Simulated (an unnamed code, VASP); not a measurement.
# FeCo (Wairauite): VASP beside the unnamed code, part 2 of 2

One calculation is typed for both programs; each brings its own data sets and cutoff. How far apart do they land? The cell is taken from a series of VASP runs on this material, whose earlier steps may have relaxed, scaled or displaced it; both programs get it as it stands.

VASP 6.6.1 and the unnamed code.

So far: The structure; VASP: relaxation of cell and atoms, PBEsol with D3(BJ).

## (3) the unnamed code: relaxation of cell and atoms, PBEsol with D3(BJ)

Level of this step: the unnamed code beside VASP: Kohn-Sham DFT, plane waves, PBEsol with D3(BJ) (unnamed code).

The unnamed code runs on its default PAW (the set named soft_2) files.

The same cell, functional, mesh and smearing now go to the unnamed code, which takes its cutoff from its data sets.

input.yaml

```yaml
crystal:
  lattice:
    - [2.7756660951, 0.0, 0.0]
    - [0.0, 2.7756660951, 0.0]
    - [0.0, 0.0, 2.7756660951]
  atoms:
    - { symbol: Co, position: [0.0, 0.0, 0.0], spin: 2.0 }
    - { symbol: Fe, position: [0.5, 0.5, 0.5], spin: 3.0 }
hamiltonian:
  xc: pbesol
  pseudopotentials: { kind: paw }
  dispersion: d3bj
magnetization:
  spin_polarized: true
kpoints:
  mp_grid: { grid: [16, 16, 16] }
scf:
  occupations: { method: methfessel_paxton, width: 0.15 }
relax:
  f_tol: 0.01
  max_steps: 60
  cell: { stress_tol: 0.05 }
output:
  forces: true
  stress: true
  write_density: true
  write_potential: true
  elf: true
  volumetric_format: npy
```

On the command line:

```sh
$ dft run input.yaml --threads 4 --pin off --max-ram 9216MiB --backend cpu --events-out ev --progress --plain --runs-dir out
```

Numbers of over 12 decimals in the logs are rounded to 6 here.

The program printed:

```text
Engine: dft, aarch64-unknown-linux-gnu
Pseudopotentials: kind: paw
Pseudopotential: Co, paw, valence charge 17, recommended cutoff 420 eV (normal), Co.paw
Pseudopotential: Fe, paw, valence charge 16, recommended cutoff 420 eV (normal), Fe.paw
Functional definition: PBEsol
  exchange = pbesol_x
  correlation = pbesol_c
Crystal: 2 atoms, lattice volume = 21.385 Å³
Basis set: ecut = 420 eV, 437 PW (Γ), exchange–correlation on 40×40×40 points (8 copies of the dense FFT grid, shifted against one another)
Bands: 23, of which v1, the nominal top of the filled ones, is band 17 counted from 1 (16 counted from 0)
Symmetry: 48 space group operations
Space group: Pm-3m (ITA 221), of the structure as read, at distance tolerance 2.8e-5 Å
Magnetic group: BNS 221.92 (UNI 1594), of the structure as read, at distance tolerance 2.8e-5 Å
k-points: 165 of 4096
Non-local potential: Co, projectors of the file, l = 0: 3, l = 1: 2, l = 2: 3, l = 3: 1
Non-local potential: Fe, projectors of the file, l = 0: 3, l = 1: 2, l = 2: 3, l = 3: 1
PAW form: soft (Blöchl's): semilocal exchange-correlation on the pseudo side does not see the compensation charge
PAW frozen core: Co, regenerated for the run's functional, and the local potential with it (the file was generated under x = pbe(κ = 0.804, μ = 0.219515), c = pbe(β = 0.066725))
PAW frozen core: Fe, regenerated for the run's functional, and the local potential with it (the file was generated under x = pbe(κ = 0.804, μ = 0.219515), c = pbe(β = 0.066725))
PAW one-centre angular grid: Co, 590 points (default); XC on 64 Gauss nodes
PAW one-centre angular grid: Fe, 590 points (default); XC on 64 Gauss nodes
Initial density: superposition of atomic densities (chi_scale 0.1, normalization cell)
Starting moments: Σ|m| = 5 μB on 2 of 2 sites
Initial wavefunctions: pseudopotential atomic-orbital guess
Functional: x = pbesol(κ = 0.804, μ = 0.123457), c = pbesol(β = 0.046)
SCF iter   1: F=—  HF=-9542.439262 eV  |F-HF|=—  |Δ(HF+E_count)|=         —  Δρ=1.04e-1 (↑5.42e-2 ↓1.04e-1)  dr2=3.01e0  dr2_m=2.00e-1  M=4.651 μB ∫|m|=4.712 μB  β_m=0.30  ethr=3.10e-3  ⟨swp⟩=4.6  Hψ=27507  notcnv=0
Mixer restart at iter 1: flushing history
preconditioner: auto → none  [metal: Δε(μ)=0.013 eV  Ē_g=9.256 eV  σ=0.150 eV  W_gap=0.05  n_scr=6 (ndim 8)  ℏωp=33.1 eV  f_vac=0.000  D(μ)=1.20/eV (n_scr^D=6)  sad-step TF]
SCF iter   2: F=—  HF=-9541.469810 eV  |F-HF|=—  |Δ(HF+E_count)|=   9.69e-1  Δρ=4.85e-2 (↑1.48e-2 ↓4.85e-2)  dr2=3.58e-1  dr2_m=1.35e-1  M=4.649 μB ∫|m|=4.739 μB  β_m=0.38  ethr=3.10e-3  ⟨swp⟩=2.7  Hψ=15700  notcnv=0  defer=398
SCF iter   3: F=—  HF=-9542.029321 eV  |F-HF|=—  |Δ(HF+E_count)|=   5.60e-1  Δρ=1.82e-2 (↑1.82e-2 ↓1.70e-2)  dr2=4.72e-2  dr2_m=4.11e-2  M=4.583 μB ∫|m|=4.717 μB  β_m=0.47  ethr=1.09e-3  ⟨swp⟩=2.0  Hψ=10821  notcnv=0  defer=398
SCF iter   4: F=—  HF=-9542.369261 eV  |F-HF|=—  |Δ(HF+E_count)|=         —  Δρ=2.43e-2 (↑1.60e-2 ↓2.43e-2)  dr2=2.17e-1  dr2_m=1.03e-2  M=4.486 μB ∫|m|=4.636 μB  β_m=0.47  ethr=1.43e-4  ⟨swp⟩=2.2  Hψ=14447  notcnv=0  defer=394
Mixer restart at iter 4: flushing history
SCF iter   5: F=—  HF=-9542.595469 eV  |F-HF|=—  |Δ(HF+E_count)|=   2.26e-1  Δρ=3.00e-2 (↑2.37e-2 ↓3.00e-2)  dr2=4.48e-1  dr2_m=5.39e-3  M=4.449 μB ∫|m|=4.623 μB  β_m=0.28  ethr=1.43e-4  ⟨swp⟩=2.4  Hψ=15921  notcnv=0  defer=364
SCF iter   6: F=—  HF=-9542.542005 eV  |F-HF|=—  |Δ(HF+E_count)|=   5.35e-2  Δρ=5.41e-3 (↑5.41e-3 ↓5.20e-3)  dr2=9.23e-3  dr2_m=2.51e-3  M=4.452 μB ∫|m|=4.622 μB  β_m=0.60  ethr=1.43e-4  ⟨swp⟩=2.3  Hψ=15830  notcnv=0  defer=352
SCF iter   7: F=—  HF=-9542.634445 eV  |F-HF|=—  |Δ(HF+E_count)|=   9.24e-2  Δρ=2.83e-3 (↑8.91e-4 ↓2.83e-3)  dr2=1.68e-3  dr2_m=2.95e-4  M=4.409 μB ∫|m|=4.601 μB  β_m=0.72  ethr=2.80e-5  ⟨swp⟩=2.0  Hψ=14636  notcnv=0  defer=346
SCF iter   8: F=—  HF=-9542.635348 eV  |F-HF|=—  |Δ(HF+E_count)|=   9.03e-4  Δρ=4.11e-3 (↑4.11e-3 ↓3.39e-3)  dr2=6.50e-3  dr2_m=1.45e-4  M=4.400 μB ∫|m|=4.594 μB  β_m=0.52  ethr=5.08e-6  ⟨swp⟩=2.0  Hψ=14088  notcnv=0  defer=347  recentre
SCF iter   9: F=—  HF=-9542.634829 eV  |F-HF|=—  |Δ(HF+E_count)|=   5.19e-4  Δρ=1.68e-3 (↑6.15e-4 ↓1.68e-3)  dr2=6.34e-4  dr2_m=9.50e-5  M=4.407 μB ∫|m|=4.599 μB  β_m=0.59  ethr=5.08e-6  ⟨swp⟩=2.0  Hψ=14246  notcnv=0  defer=343
SCF iter  10: F=—  HF=-9542.634972 eV  |F-HF|=—  |Δ(HF+E_count)|=   1.44e-4  Δρ=4.05e-4 (↑1.63e-4 ↓4.05e-4)  dr2=4.28e-5  dr2_m=3.95e-6  M=4.405 μB ∫|m|=4.597 μB  β_m=0.68  ethr=1.92e-6  ⟨swp⟩=2.0  Hψ=9954  notcnv=0  defer=342
SCF iter  11: F=—  HF=-9542.626300 eV  |F-HF|=—  |Δ(HF+E_count)|=         —  Δρ=4.52e-4 (↑2.84e-4 ↓4.52e-4)  dr2=7.60e-6  dr2_m=2.20e-5  M=4.409 μB ∫|m|=4.601 μB  β_m=0.68  ethr=1.30e-7  ⟨swp⟩=2.1  Hψ=9691  notcnv=0  defer=343
Mixer restart at iter 11: flushing history
iteration 11: the input's own smearing fills from here on; a Gaussian of 0.15 eV has filled iterations ahead of it
SCF iter  12: F=—  HF=-9542.626318 eV  |F-HF|=—  |Δ(HF+E_count)|=   1.80e-5  S|Δr|=    0.00e0  Δρ=9.00e-4 (↑3.42e-4 ↓9.00e-4)  dr2=2.11e-4  dr2_m=3.06e-5  M=4.410 μB ∫|m|=4.602 μB  β_m=0.64  ethr=2.30e-8  ⟨swp⟩=2.0  Hψ=12724  notcnv=0  defer=343  recentre
SCF iter  13: F=—  HF=-9542.626335 eV  |F-HF|=—  |Δ(HF+E_count)|=   1.72e-5  S|Δr|=    0.00e0  Δρ=1.22e-3 (↑5.03e-4 ↓1.22e-3)  dr2=5.28e-4  dr2_m=3.24e-5  M=4.409 μB ∫|m|=4.602 μB  β_m=0.48  ethr=2.30e-8  ⟨swp⟩=2.1  Hψ=12899  notcnv=0  defer=343
SCF iter  14: F=—  HF=-9542.626313 eV  |F-HF|=—  |Δ(HF+E_count)|=   2.26e-5  S|Δr|=    0.00e0  Δρ=4.05e-4 (↑1.47e-4 ↓4.05e-4)  dr2=5.26e-5  dr2_m=4.55e-6  M=4.411 μB ∫|m|=4.603 μB  β_m=0.37  ethr=2.30e-8  ⟨swp⟩=2.1  Hψ=12650  notcnv=0  defer=343
SCF iter  15: F=—  HF=-9542.626307 eV  |F-HF|=—  |Δ(HF+E_count)|=   5.31e-6  S|Δr|=    0.00e0  Δρ=1.39e-4 (↑2.43e-5 ↓1.39e-4)  dr2=4.89e-6  dr2_m=7.77e-7  M=4.410 μB ∫|m|=4.603 μB  β_m=0.68  ethr=2.30e-8  ⟨swp⟩=2.3  Hψ=11270  notcnv=0  defer=343
SCF iter  16: F=-9542.626307 eV  HF=-9542.626307 eV  |F-HF|=5.26e-8  |Δ(HF+E_count)|=   3.01e-7  S|Δr|=    0.00e0  Δρ=1.84e-5 (↑2.62e-6 ↓1.84e-5)  dr2=6.13e-8  dr2_m=2.04e-8  M=4.410 μB ∫|m|=4.603 μB  ethr=3.03e-10  ⟨swp⟩=6.6  Hψ=43811  notcnv=0
SCF 1 converged in 16 iterations: F = -9542.626307 eV  dr2 = 6.13e-8
  greatest PAW one-centre occupation: 1.002 electrons in one spin orbital (limit 2), on the Fe atom at site 1 (counted from 0), in its partial waves of l = 1
relax step   1: F+E_penalty+E_count = -9542.62630686 eV  Δ(F+E_penalty+E_count) = +0.000e0 eV  max|allowed force component| = 5.910e-29 eV/Å  Δτ_max = 0.0000 Å  P = +0.656 GPa  Ω = 21.385 Å³  (16 SCF iters, dr2 threshold 1.00e-7 eV, accepted)
[...]
relax step   2: F+E_penalty+E_count = -9542.62636994 eV  Δ(F+E_penalty+E_count) = -6.307e-5 eV  max|allowed force component| = 3.155e-30 eV/Å  Δτ_max = 0.0000 Å  P = +0.282 GPa  Ω = 21.418 Å³  energy of the carried Pulay correction = -3.472e-5 eV  (7 SCF iters, dr2 threshold 2.00e-7 eV, accepted)
[...]
relax step   3: F+E_penalty+E_count = -9542.62636601 eV  Δ(F+E_penalty+E_count) = +3.930e-6 eV  max|allowed force component| = 5.456e-30 eV/Å  Δτ_max = 0.0000 Å  P = -0.001 GPa  Ω = 21.443 Å³  energy of the carried Pulay correction = -6.099e-5 eV  (5 SCF iters, dr2 threshold 1.99e-7 eV, accepted)
[...]
relax step   4: F+E_penalty+E_count = -9542.62642721 eV  Δ(F+E_penalty+E_count) = -6.120e-5 eV  max|allowed force component| = 1.190e-29 eV/Å  Δτ_max = 0.0000 Å  P = +0.006 GPa  Ω = 21.443 Å³  stress off target by 5.87e-3 GPa  SCF on the basis re-selected at this cell (its energy is not comparable with the rows above)  (7 SCF iters)
basis re-selected at this cell: Δ(F+E_penalty+E_count) = -6.120e-5 eV, ΔP = +0.007 GPa vs the last step (what re-selecting the basis moved, of the pressure what is left beyond the Pulay correction that the steps carried, after the strain that the cell walked since its last selection, with what the two solves' SCF thresholds leave and, on support functions, any second-order correction that the steps lacked; it is no m [...]
SCF converged after 7 iterations
Stability not checked: this state was not tested for a lower state beside it, because cold or Methfessel-Paxton smearing, or corrected tetrahedra, fill the levels in a way that the test cannot read (fill_not_monotonic; see scf.lower_state_search)
Magnetization: 4.4147 μB (18.7073 up, 14.2927 down)
Absolute magnetization: 4.6089 μB (∫|ρ↑−ρ↓|, with the PAW one-centre terms)
Spin contamination: 0.0621 ħ² per cell (⟨S²⟩ above its minimum at these occupations)
Per-site moments (μB) at R_I (Å): [(1.791670, 0.992474), (2.685532, 0.992474)]
Free energy (F): -9542.626427 eV
Harris-Foulkes:  -9542.626427 eV  (|F-HF|=1.82e-12)
Internal energy: -9542.626518 eV  (E = F + TS)
E sigma→0 (E₀):  -9542.626450 eV
Entropy (-TS):   0.000091 eV (0.046 meV/atom)
Fermi energy:    19.781271 eV
--- Per-component energies (eV) ---
  E_band       = -433.590540
  E_kinetic    = 805.444486
  E_local      = -4811.616328  (includes V_loc(G=0)·N_el)
  E_nonlocal   = 676.597670
  E_hartree    = 2019.013483
  E_xc         = -275.570362
  E_vxc        = -356.874584  (∫ρ·V_xc dr)
  E_paw        = -2818.197034  (= ΣΔE_a)
  E_vpaw       = -785.169483  (= ΣTr[D̂ρ^β])
  E_aug_tail   = 0.000786  (compensation charges beyond the density's cutoff)
  E_ewald      = -5137.930465
  E_disp       = -0.736376  (pairwise vdW)
  E_core_change = 0.367621  (= ΣΔE_core)
  E_smearing   = 0.000091  (= −TS)
  E_closure    = 0.000000  (closes the sum)
  Σ components = -9542.626427   (vs F -9542.626427, Δ=0.00e0)
--- Forces (eV/Å), atoms counted from 1 ---
  atom   1  Co     0.00000000     0.00000000    -0.00000000
  atom   2  Fe    -0.00000000     0.00000000     0.00000000
  max |Σ_I F_I| component: 2.25e-29 eV/Å
--- Stress (GPa, compression-positive) ---
        0.005874       0.000000       0.000000
        0.000000       0.005874      -0.000000
        0.000000      -0.000000       0.005874
  P = ⅓ Tr σ = 0.0059 GPa (0.059 kbar)
--- Band table (eV; the first three rows and the last of 330) ---
  k-point 0 ↑: bands = [... 13 lower, 16.5662, 17.8634, 17.8634, 19.0548, 19.0548, 19.0548, 29.1614, 29.1614, ... 2 higher]
  k-point 1 ↑: bands = [... 13 lower, 16.5890, 17.8260, 17.8783, 18.9835, 18.9835, 19.0299, 28.5531, 29.3208, ... 2 higher]
  k-point 2 ↑: bands = [... 13 lower, 16.6567, 17.7148, 17.9218, 18.7856, 18.7856, 18.9561, 27.1782, 29.7825, ... 2 higher]
  k-point 164 ↓: bands = [... 13 lower, 17.2612, 20.3340, 20.3340, 21.3529, 21.3529, 28.6868, 28.6868, 28.6868, ... 2 higher]
--- Relaxed structure (3 steps of the walk, 3 accepted, 1 SCFs on fresh bases) ---
  F+E_penalty+E_count = -9542.62642721 eV   max|allowed force component| = 1.190e-29 eV/Å   (the final SCF, on the basis selected at the relaxed cell)
  cell:  # Å, volume = 21.4434 Å³
    - [2.778206, 0, 0]
    - [0, 2.778206, 0]
    - [0, 0, 2.778206]
  atoms:
    - { symbol: Co, position: [0, 0, 0] }
    - { symbol: Fe, position: [0.5, 0.5, 0.5] }
```

It took 13 s on 4 threads of Arm Neoverse V1, shared host; peak memory 0.46 GiB.

## (4) Side by side

Known differences besides the potentials themselves: both relaxations stop at a tolerance, which leaves soft axes loose, and VASP keeps its plane-wave basis; the data sets hold 33 valence electrons in the unnamed code (default PAW (the set named soft_2) files) and 17 in VASP; the cutoff is 420 eV in the unnamed code and 450 eV in VASP; the unnamed code makes its cores anew for this functional, VASP keeps those of its PBE data sets; the unnamed code adds a Pulay correction to the stress that steers its cell, VASP none; site moments are counted in spheres of each program's own size. Total energies have different zeros and are not compared.

Compared:

```tsv
quantity	unnamed code	VASP	difference
volume (Å³)	21.44	21.38	+0.27 %
edge a after relaxation, in the typed setting (Å)	2.778	2.776	+0.09 %
total moment (μB)	4.41	4.40	+0.01
moment on Fe2 (μB)	2.69	2.66	+0.03
moment on Co1 (μB)	1.79	1.72	+0.07
```

The walks stopped with 0.01 GPa left in the unnamed code and 0.04 GPa in VASP; each walk ends within a tolerance, so the volume difference is uncertain by about these residues over the bulk modulus, most in soft cells.

## (5) Results

```json
{
 "difference in volume (relaxation of cell and atoms, PBEsol with D3(BJ))": "0.27 %"
}
```

The difference in volume is 0.27 % (relaxation of cell and atoms, PBEsol with D3(BJ)), within the 1.2 % picked in this series as the mark of a large difference, as far as the stopping tolerances let one tell. How closely two codes agree says nothing of how well the functional describes the real material.

[Lines on the potential files, build, host, timing and source positions are cut from VASP's logs without a mark.]

[Logs are printed without paths, hosts, clocks, repeated set-up lines and the standing remarks that a program may print on its own settings, such as how far it seeks lower states.]

[Hosts, paths, dates, database ids (printed as entryN), source tags and the programs' standing remarks are cut or masked in the printed files.]
